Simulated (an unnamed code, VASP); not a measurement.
# Cross-check of Ga3Te3Cl (Pnma) between VASP and the unnamed code, part 3 of 3

Aim: how closely do two programs agree when they are given the same cell, functional and k mesh? Of the first pair: The structure shown is the start of the unnamed-code relaxation below; VASP solves that cell, so the two are compared at the walk's first step.

VASP 6.6.1 and the unnamed code.

So far. Step 3 (VASP: single point, PBEsol, start cell, pair 1): The run ends at a pressure of -0.74 GPa, with forces up to 0.052 eV/Å.

### 6. VASP: single point, PBEsol, relaxed cell, pair 2

Level of this step: PBEsol; plane waves and PAW (Ga_d, Te, Cl) (VASP).

The same cell, functional, mesh and smearing now go to VASP, with its own data sets.

INCAR reads:

```
SYSTEM = Ga3Te3Cl
PREC = Accurate
ENCUT = 500
EDIFF = 1E-06
NELM = 120
ISMEAR = -1
SIGMA = 0.01
LREAL = .FALSE.
ALGO = Normal
GGA = PS
NBANDS = 148
LORBIT = 11
LWAVE = .FALSE.
LCHARG = .FALSE.
ISIF = 2
LASPH = .TRUE.
GGA_COMPAT = .FALSE.
EFERMI = MIDGAP
KPAR = 4
```

POSCAR reads:

```
Ga3Te3Cl
1.0
   10.7186981199      0.0000000000      0.0000000000
    0.0000000000      4.0786823108      0.0000000000
    0.0000000000      0.0000000000     18.7066064677
Ga Te Cl
12 12 4
Direct
    0.6788337559      0.2500000000      0.9927522393
    0.3211662441      0.7500000000      0.0072477607
    0.8211662441      0.7500000000      0.4927522393
    0.1788337559      0.2500000000      0.5072477607
    0.5603538746      0.2500000000      0.1034583654
    0.4396461254      0.7500000000      0.8965416346
    0.9396461254      0.7500000000      0.6034583654
    0.0603538746      0.2500000000      0.3965416346
    0.6479096150      0.2500000000      0.6376177668
    0.3520903850      0.7500000000      0.3623822332
    0.8520903850      0.7500000000      0.1376177668
    0.1479096150      0.2500000000      0.8623822332
    0.7410673747      0.2500000000      0.2014150639
    0.2589326253      0.7500000000      0.7985849361
    0.7589326253      0.7500000000      0.7014150639
    0.2410673747      0.2500000000      0.2985849361
    0.6594075569      0.2500000000      0.4970503024
    0.3405924431      0.7500000000      0.5029496976
    0.8405924431      0.7500000000      0.9970503024
    0.1594075569      0.2500000000      0.0029496976
    0.5873865012      0.2500000000      0.8617157819
    0.4126134988      0.7500000000      0.1382842181
    0.9126134988      0.7500000000      0.3617157819
    0.0873865012      0.2500000000      0.6382842181
    0.9499768571      0.2500000000      0.8307336722
    0.0500231429      0.7500000000      0.1692663278
    0.5500231429      0.7500000000      0.3307336722
    0.4499768571      0.2500000000      0.6692663278
```

KPOINTS reads:

```
Automatic mesh
0
Gamma
3 7 2
0 0 0
```

The projector-augmented-wave data sets are Ga_d, Te and Cl (PBE family, release 64).

Launch:

```sh
mpirun -np 4 vasp_std
```

The log of the run:

```text
[banner, memory and clock lines left out]
running    4 mpi-ranks, on    1 nodes
[...]
[... a notice as in an earlier step ...]

 [... a notice as in an earlier step ...]

 LDA part: xc-table for (Slater+PW92), standard interpolation
 POSCAR, INCAR and KPOINTS ok, starting setup
[...]
entering main loop
       N       E                     dE             d eps       ncg     rms          rms(c)
DAV:   1     0.304778808793E+04    0.30478E+04   -0.99325E+04  4808   0.209E+03
DAV:   2     0.595415668011E+03   -0.24524E+04   -0.23949E+04  5136   0.610E+02
DAV:   3    -0.192691167098E+02   -0.61468E+03   -0.57737E+03  5864   0.211E+02
DAV:   4    -0.100743984461E+03   -0.81475E+02   -0.80092E+02  5984   0.718E+01
[...]
DAV:  25    -0.104024052354E+03    0.41821E-05   -0.53779E-05  5256   0.485E-02    0.478E-02
DAV:  26    -0.104024053078E+03   -0.72391E-06   -0.12255E-05  5632   0.180E-02    0.417E-02
DAV:  27    -0.104024053411E+03   -0.33361E-06   -0.26110E-06  3480   0.552E-03
   1 F= -.10402405E+03 E0= -.10402405E+03  d E =0.000000E+00
```

OUTCAR, selected parts (step 6):

```text
  Total        0.1394943      0.4172575      0.3717710      0.0000000      0.0000000      0.0000000
  in kB        0.2732814      0.8174437      0.7283317      0.0000000      0.0000000      0.0000000
  external PRESSURE =       0.6063523 kB  Pullay stress =       0.0000000 kB

 POSITION                                       TOTAL-FORCE (eV/Angst)
 -----------------------------------------------------------------------------------
      7.27621      1.01967     18.57103        -0.011097      0.000000      0.023627
      3.44248      3.05901      0.13558         0.011097     -0.000000     -0.023627
      8.80183      3.05901      9.21772         0.011097      0.000000      0.023627
      1.91687      1.01967      9.48888        -0.011097      0.000000     -0.023627
      6.00626      1.01967      1.93535         0.008182     -0.000000     -0.027712
      4.71243      3.05901     16.77125        -0.008182      0.000000      0.027712
     10.07178      3.05901     11.28866        -0.008182     -0.000000     -0.027712
      0.64691      1.01967      7.41795         0.008182      0.000000      0.027712
      6.94475      1.01967     11.92766        -0.044755      0.000000      0.000380
      3.77395      3.05901      6.77894         0.044755      0.000000     -0.000380
      9.13330      3.05901      2.57436         0.044755      0.000000      0.000380
      1.58540      1.01967     16.13225        -0.044755     -0.000000     -0.000380
      7.94328      1.01967      3.76779        -0.002227     -0.000000      0.028402
      2.77542      3.05901     14.93881         0.002227     -0.000000     -0.028402
[...]
-----------------------------------------------------------------------------------
    total drift:                               -0.000000      0.000000      0.000000

  FREE ENERGIE OF THE ION-ELECTRON SYSTEM (eV)
  ---------------------------------------------------
  free  energy   TOTEN  =      -104.0240534114 eV

  energy  without entropy=     -104.0240534114  energy(sigma->0) =     -104.02405341

[... 1 part as in an earlier step ...]

[... 2 further parts left out ...]
[key lines of the parts left out:]
E-fermi :   4.1811
```

The run ends at a pressure of 0.06 GPa, with forces up to 0.045 eV/Å.

### 7. Side by side

What differs besides the data sets and the points named for the pairs above, as far as they apply: the data sets hold 376 valence electrons in the unnamed code (on its default PAW (the set named soft_2) files) and 256 in VASP; the cutoff is 420 eV in the unnamed code and 500 eV in VASP; the unnamed code's pressure holds a Pulay correction, VASP's none. Total energies have different zeros and are not compared.

Compared:

```tsv
quantity	unnamed code	VASP	difference
pressure (GPa)	0.01	0.06	-0.05
gap on the k mesh (eV)	1.268	1.251	+0.016
```

The largest component of a force difference here is 37 meV/Å. A gap on the mesh is an upper bound, since the band edges may lie between its points. VASP's last cycles still show a density residual of 4e-03, so its state may not be settled.

### 8. What came out

```
r.m.s. force difference (single point, PBEsol, start cell, pair 1)   : 17 meV/Å
r.m.s. force difference (single point, PBEsol, relaxed cell, pair 2) : 16 meV/Å
```

In words: The r.m.s. force difference is 17 meV/Å (single point, PBEsol, start cell, pair 1), beyond the 12 meV/Å picked in this series as the mark of a large difference. The data sets hold unlike numbers of valence electrons (376 in the unnamed code and 256 in VASP), so part of the differences may come from the potentials. What causes the difference of the single point, PBEsol, start cell, pair 1 pair stays open here. What causes the difference of the single point, PBEsol, relaxed cell, pair 2 pair stays open here. How closely two codes agree says nothing of how well the functional describes the real material.

[Lines on the potential files, build, host, timing and source positions are cut from VASP's logs without a mark.]

[Logs are printed without paths, hosts, clocks, repeated set-up lines and the standing remarks that a program may print on its own settings, such as how far it seeks lower states.]

[Hosts, paths, dates, database ids (printed as entryN), source tags and the programs' standing remarks are cut or masked in the printed files.]

[VASP runs that did not converge can be left out without a line of their own.]
